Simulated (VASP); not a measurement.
# HfCo2 (Fd-3m) in VASP: single point with r2SCAN

Aim: the single point of HfCo2 with r2SCAN.

All numbers are computed with VASP 6.6.1; they aren't measurements. Logs are shortened: lines on timing, memory, paths and dates and some standing lists are left out, and cuts for length are marked.

**1. The cell of the first run**

The structure is cubic, space group Fd-3m (No. 227). Conventional cell: a = 6.749 Å, b = 6.749 Å, c = 6.749 Å, α = 90.00°, β = 90.00°, γ = 90.00°. Within 3.7 Å of Hf (site symmetry -43m) lie 12 Co at 2.80 Å and 4 Hf at 2.92 Å. Co (site symmetry -3m) has 6 Co at 2.39 Å and 6 Hf at 2.80 Å within 3.2 Å.

**2. Single point, r2SCAN, collinear spin, ferrimagnetic start (12.81 Å³/atom)**

The input, POSCAR:

```
HfCo2
1.0
    0.0000000000      3.3744548412      3.3744548412
    3.3744548412      0.0000000000      3.3744548412
    3.3744548412      3.3744548412      0.0000000000
Hf Co
2 4
Direct
    0.5000000000      0.5000000000      0.5000000000
    0.7500000000      0.7500000000      0.7500000000
    0.1250000000      0.1250000000      0.1250000000
    0.6250000000      0.1250000000      0.1250000000
    0.1250000000      0.1250000000      0.6250000000
    0.1250000000      0.6250000000      0.1250000000
```

The input, INCAR.step1:

```
PREC = Accurate ; ENCUT = 520
ISMEAR = 0 ; SIGMA = 0.1
LREAL = F ; LASPH = T
NELM = 150 ; ISPIN = 2
MAGMOM = -0.3 -0.3 1.48 1.48 1.48 1.48 ; LMAXMIX = 4
NBANDS = 41 ; GGA = PE
ALGO = Normal ; EDIFF = 1E-4
LWAVE = T ; LCHARG = F
```

The input, INCAR.step2:

```
PREC = Accurate ; ENCUT = 520
EDIFF = 1E-7 ; ISMEAR = 0
SIGMA = 0.1 ; LREAL = F
LASPH = T ; NELM = 150
ALGO = Normal ; ISIF = 2
LWAVE = F ; LCHARG = F
ISPIN = 2 ; MAGMOM = -0.3 -0.3 1.48 1.48 1.48 1.48
LORBIT = 11 ; LMAXMIX = 4
METAGGA = R2SCAN ; LMIXTAU = T
NBANDS = 41 ; ISTART = 1
```

The input, KPOINTS:

```
Automatic mesh
0
Gamma
  10 10 10
```

Potentials or basis: VASP PAW PBE potentials, release 64 (Hf_pv, Co).

Command:

```sh
> cat potpaw_PBE.64/Hf_pv/POTCAR potpaw_PBE.64/Co/POTCAR > POTCAR
> cp INCAR.step1 INCAR
> mpirun -np 1 vasp_std > vasp.out
> cp INCAR.step2 INCAR
> mpirun -np 1 vasp_std > vasp.out
```

OUTCAR:

```text
PREC = Accurate
   ENCUT = 520
   EDIFF = 1E-7
   ISMEAR = 0
   LREAL = F
   LASPH = T
   NELM = 150
   ISIF = 2
   ISPIN = 2
   LORBIT = 11
   METAGGA = R2SCAN
   ISTART = 1

 ion  position               nearest neighbor table
   1  0.500  0.500  0.500-   3 2.80   5 2.80   6 2.80   3 2.80   4 2.80   5 2.80   3 2.80   4 2.80
                             6 2.80   4 2.80   5 2.80   6 2.80   2 2.92   2 2.92   2 2.92   2 2.92
   2  0.750  0.750  0.750-   4 2.80   5 2.80   6 2.80   3 2.80   4 2.80   6 2.80   3 2.80   4 2.80
                             5 2.80   3 2.80   5 2.80   6 2.80   1 2.92   1 2.92   1 2.92   1 2.92
   3  0.125  0.125  0.125-   4 2.39   5 2.39   6 2.39   5 2.39   6 2.39   4 2.39   1 2.80   2 2.80
                             1 2.80   2 2.80   1 2.80   2 2.80
   4  0.625  0.125  0.125-   3 2.39   5 2.39   6 2.39   3 2.39   5 2.39   6 2.39   2 2.80   1 2.80
                             1 2.80   2 2.80   2 2.80   1 2.80
   5  0.125  0.125  0.625-   3 2.39   3 2.39   4 2.39   6 2.39   6 2.39   4 2.39   1 2.80   2 2.80
                             1 2.80   2 2.80   1 2.80   2 2.80
   6  0.125  0.625  0.125-   3 2.39   5 2.39   3 2.39   4 2.39   5 2.39   4 2.39   2 2.80   1 2.80
                             2 2.80   2 2.80   1 2.80   1 2.80

  LATTYP: Found a face centered cubic cell.
 ALAT       =     6.7489096824

  Lattice vectors:

 A1 = (   0.0000000000,   3.3744548412,   3.3744548412)
 A2 = (   3.3744548412,   0.0000000000,   3.3744548412)
 A3 = (   3.3744548412,   3.3744548412,   0.0000000000)

Analysis of symmetry for initial positions (statically):
=====================================================================
 Subroutine PRICEL returns:
 Original cell was already a primitive cell.

 Routine SETGRP: Setting up the symmetry group for a
 face centered cubic supercell.

 Subroutine GETGRP returns: Found 48 space group operations
 (whereof 24 operations were pure point group operations)
 out of a pool of 48 trial point group operations.

The static configuration has the point symmetry T_d .
 The point group associated with its full space group is O_h .

Analysis of symmetry for dynamics (positions and initial velocities):
=====================================================================
 Subroutine PRICEL returns:
 Original cell was already a primitive cell.

 Routine SETGRP: Setting up the symmetry group for a
 face centered cubic supercell.

 Subroutine GETGRP returns: Found 48 space group operations
 (whereof 24 operations were pure point group operations)
 out of a pool of 48 trial point group operations.

The dynamic configuration has the point symmetry T_d .
 The point group associated with its full space group is O_h .

Analysis of structural, dynamic, and magnetic symmetry:
=====================================================================
 Subroutine PRICEL returns:
 Original cell was already a primitive cell.

 Routine SETGRP: Setting up the symmetry group for a
 face centered cubic supercell.

 Subroutine GETGRP returns: Found 48 space group operations
 (whereof 24 operations were pure point group operations)
 out of a pool of 48 trial point group operations.

The overall configuration has the point symmetry T_d .
 The point group associated with its full space group is O_h .

 Subroutine INISYM returns: Found 48 space group operations
 (whereof 24 operations are pure point group operations),
 and found     1 'primitive' translations

----------------------------------------------------------------------------------------

                                     Primitive cell

  volume of cell :      76.8495

  direct lattice vectors                    reciprocal lattice vectors
     0.000000000  3.374454841  3.374454841    -0.148172082  0.148172082  0.148172082
     3.374454841  0.000000000  3.374454841     0.148172082 -0.148172082  0.148172082
     3.374454841  3.374454841  0.000000000     0.148172082  0.148172082 -0.148172082

  length of vectors
     4.772199802  4.772199802  4.772199802     0.256641575  0.256641575  0.256641575

  position of ions in fractional coordinates (direct lattice)
     0.500000000  0.500000000  0.500000000
     0.750000000  0.750000000  0.750000000
     0.125000000  0.125000000  0.125000000
     0.625000000  0.125000000  0.125000000
     0.125000000  0.125000000  0.625000000
     0.125000000  0.625000000  0.125000000

  ion indices of the primitive-cell ions
   primitive index   ion index
                 1           1
                 2           2
                 3           3
                 4           4
                 5           5
                 6           6

----------------------------------------------------------------------------------------

 KPOINTS: Automatic mesh

Automatic generation of k-mesh.
 Grid dimensions read from file:
 generate k-points for:   10   10   10

 Generating k-lattice:

  Cartesian coordinates                     Fractional coordinates (reciprocal lattice)
    -0.014817208  0.014817208  0.014817208     0.100000000  0.000000000  0.000000000
     0.014817208 -0.014817208  0.014817208     0.000000000  0.100000000  0.000000000
     0.014817208  0.014817208 -0.014817208     0.000000000  0.000000000  0.100000000

  Length of vectors
     0.025664157  0.025664157  0.025664157

  Shift w.r.t. Gamma in fractional coordinates (k-lattice)
     0.000000000  0.000000000  0.000000000

 Subroutine IBZKPT returns following result:
 ===========================================

 Found     47 irreducible k-points:

 Following reciprocal coordinates:
            Coordinates               Weight
  0.000000  0.000000  0.000000      1.000000
  0.100000  0.000000  0.000000      8.000000
  0.200000  0.000000  0.000000      8.000000
  0.300000  0.000000  0.000000      8.000000
  0.400000  0.000000  0.000000      8.000000
  0.500000  0.000000  0.000000      4.000000
[... 16 lines left out ...]
  0.300000  0.300000  0.000000      6.000000
  0.400000  0.300000  0.000000     24.000000
 [... further k-points ...]
   k-points           NKPTS =     47   k-points in BZ     NKDIM =     47   number of bands    NBANDS=     41
   number of dos      NEDOS =    301   number of ions     NIONS =      6
   total plane-waves  NPLWV =  46656
   dimension x,y,z NGX =    36 NGY =   36 NGZ =   36
   dimension x,y,z NGXF=    72 NGYF=   72 NGZF=   72
   ions per type =               2   4
   NGX,Y,Z   is equivalent  to a cutoff of  12.54, 12.54, 12.54 a.u.
   NGXF,Y,Z  is equivalent  to a cutoff of  25.08, 25.08, 25.08 a.u.
 SYSTEM =  unknown system
   PREC   = accura    normal or accurate (medium, high low for compatibility)
   ISTART =      1    job   : 0-new  1-cont  2-samecut
   ICHARG =      0    charge: 1-file 2-atom 10-const
   ISPIN  =      2    spin polarized calculation?
   LNONCOLLINEAR =      F non collinear calculations
   LSORBIT =      F    spin-orbit coupling
   LASPH  =      T    aspherical Exc in radial PAW
   ENCUT  =  520.0 eV  38.22 Ry    6.18 a.u.   8.87  8.87  8.87*2*pi/ulx,y,z
   NELM   =    150;   NELMIN=  2; NELMDL=  0     # of ELM steps
   EDIFF  = 0.1E-06   stopping-criterion for ELM
   LREAL  =      F    real-space projection
   EDIFFG = 0.1E-05   stopping-criterion for IOM
   NSW    =      0    number of steps for IOM
   IBRION =     -1    ionic relax: 0-MD 1-quasi-New 2-CG
   NFREE  =      0    steps in history (QN), initial steepest desc. (CG)
   ISIF   =      2    stress and relaxation
   ISYM   =      2    0-nonsym 1-usesym 2-fastsym
   POTIM  = 0.5000    time-step for ionic-motion
   TEBEG  =    0.0;   TEEND  =   0.0 temperature during run
   PSTRESS=    0.0 pullay stress
   NELECT =      56.0000    total number of electrons
   NUPDOWN=      -1.0000    fix difference up-down
   EMIN   =  10.00;   EMAX   =-10.00  energy-range for DOS
   EFERMI =   0.00;   METHOD = LEGACY
   ISMEAR =     0;   SIGMA  =   0.10  broadening in eV -4-tet -1-fermi 0-gaus
   EFERMI_NEDOS =   21; number of points for ismear=-14 and -15
   IALGO  =     38    algorithm
   IMIX   =      4    mixing-type and parameters
     AMIX     =   0.40;   BMIX     =  1.00
     AMIX_MAG =   1.60;   BMIX_MAG =  1.00
  volume/ion in A,a.u.               =      12.81        86.43
  Fermi-wavevector in a.u.,A,eV,Ry     =   1.473185  2.783916 29.528362  2.170273
  Thomas-Fermi vector in A             =   2.588109
   LORBIT       =     11    0 simple, 1 ext, 2 COOP (PROOUT), +10 PAW based schemes
   METAGGA = R2SCAN    functional components
   LHFCALC =     F    Hartree Fock is set to
   AEXX    =    0.0000 exact exchange contribution
   IVDW    =     0    specifies the selected vdW correction
   LEPSILON=     F    determine dielectric tensor
   LRPA    =     F    only Hartree local field effects (RPA)
 spin polarized calculation
 Gauss-broadening in eV      SIGMA  =   0.10
  energy-cutoff  :      520.00
  volume of cell :       76.85
 maximum number of plane-waves:      2090
   NGX = 17   NGY = 17   NGZ = 17

 number of electron      56.0000026 magnetization       0.0011570

 number of electron      56.0000026 magnetization      -0.0002947

 Free energy of the ion-electron system (eV)
  ---------------------------------------------------
  ext. energy  EPLUGINS =         0.00000000
  ---------------------------------------------------
  free energy    TOTEN  =      -144.39536057 eV

  energy without entropy =     -144.35522162  energy(sigma->0) =     -144.37529109

 E-fermi :   8.7156     XC(G=0): -14.2438

 val. band max:        8.7051802420   @ k =  -0.3000   0.1000   0.0000
 cond. band min:       8.7220126827   @ k =   0.3000   0.2000   0.0000
 fundamental gap:      0.0168324408
 Fermi energy:         8.7155884411

 spin component 1

 k-point     1 :       0.0000    0.0000    0.0000
  band No.  band energies     occupation
      1     -23.0396      1.00000
      2     -23.0396      1.00000
      3     -23.0396      1.00000
      4     -22.5784      1.00000
      5     -22.5784      1.00000
      6     -22.5784      1.00000
[... 32 lines left out ...]
     39      16.6736      0.00000
[... 988 lines left out ...]
     39      14.5299      0.00000
     40      14.6143      0.00000

 [... further k-points ...]

 spin component 2

 k-point     1 :       0.0000    0.0000    0.0000
  band No.  band energies     occupation
      1     -23.0396      1.00000
      2     -23.0396      1.00000
      3     -23.0396      1.00000
      4     -22.5783      1.00000
      5     -22.5783      1.00000
      6     -22.5783      1.00000
[... 32 lines left out ...]
     39      16.6736      0.00000
[... 988 lines left out ...]
     39      14.5299      0.00000
     40      14.6143      0.00000

 [... further k-points ...]

 [bands above 40 left out]

------------------------ aborting loop because EDIFF is reached ----------------------------------------

  FORCE on cell =-STRESS in cart. coord.  units (eV):
  Direction    XX          YY          ZZ          XY          YZ          ZX
  --------------------------------------------------------------------------------------
  -------------------------------------------------------------------------------------
  Total        1.9501599      1.9501599      1.9501599      0.0000000      0.0000000      0.0000000
  in kB       40.6574314     40.6574314     40.6574314      0.0000000      0.0000000      0.0000000
  external PRESSURE =      40.6574314 kB  Pullay stress =       0.0000000 kB

 VOLUME and BASIS-vectors are now :
 -----------------------------------------------------------------------------
  energy-cutoff  :      520.00
  volume of cell :       76.85
      direct lattice vectors                 reciprocal lattice vectors
     0.000000000  3.374454841  3.374454841    -0.148172082  0.148172082  0.148172082
     3.374454841  0.000000000  3.374454841     0.148172082 -0.148172082  0.148172082
     3.374454841  3.374454841  0.000000000     0.148172082  0.148172082 -0.148172082

 POSITION                                       TOTAL-FORCE (eV/Angst)
 -----------------------------------------------------------------------------------
      3.37445      3.37445      3.37445        -0.000000     -0.000000     -0.000000
      5.06168      5.06168      5.06168         0.000000      0.000000      0.000000
      0.84361      0.84361      0.84361        -0.000000     -0.000000      0.000000
      0.84361      2.53084      2.53084        -0.000000     -0.000000      0.000000
      2.53084      2.53084      0.84361        -0.000000     -0.000000      0.000000
      2.53084      0.84361      2.53084        -0.000000     -0.000000      0.000000
 -----------------------------------------------------------------------------------
    total drift:                                0.000000      0.000000      0.000000

  FREE ENERGIE OF THE ION-ELECTRON SYSTEM (eV)
  ---------------------------------------------------
  free  energy   TOTEN  =      -144.3953605657 eV

  energy  without entropy=     -144.3552216237  energy(sigma->0) =     -144.37529109

 total charge

# of ion       s       p       d       tot
------------------------------------------
    1        0.406   6.541   1.636   8.584
    2        0.406   6.541   1.636   8.584
    3        0.567   0.613   7.346   8.527
    4        0.567   0.613   7.346   8.527
    5        0.567   0.613   7.346   8.527
    6        0.567   0.613   7.346   8.527
--------------------------------------------------
tot          3.081  15.536  32.657  51.274

 magnetization (x)

# of ion       s       p       d       tot
------------------------------------------
    1       -0.000  -0.000   0.000   0.000
    2       -0.000  -0.000   0.000   0.000
    3       -0.000   0.000  -0.000  -0.000
    4       -0.000   0.000  -0.000  -0.000
    5       -0.000   0.000  -0.000  -0.000
    6       -0.000   0.000  -0.000  -0.000
--------------------------------------------------
tot         -0.000   0.000  -0.000  -0.000
```

It took 68 min on 1 thread of Intel Xeon 8259CL, shared host; peak memory 0.41 GiB.

Results:

| Quantity | Value |
| --- | --- |
| Free energy | -144.3954 eV |
| Pressure | 4.1 GPa |
| Band gap on the k mesh | zero (filled and empty bands overlap) |
| Net moment | 0.00 μB per cell |
| Valence electrons inside the program's atomic spheres | Hf 8.58; Co 8.53 |

Caveat: the cell stands under pressure; the moments typed at the start vanished in this run; the PAW data sets were made with another functional, which shifts forces and pressure a little; spin-orbit coupling is left out, which moves the levels of the heavy elements.
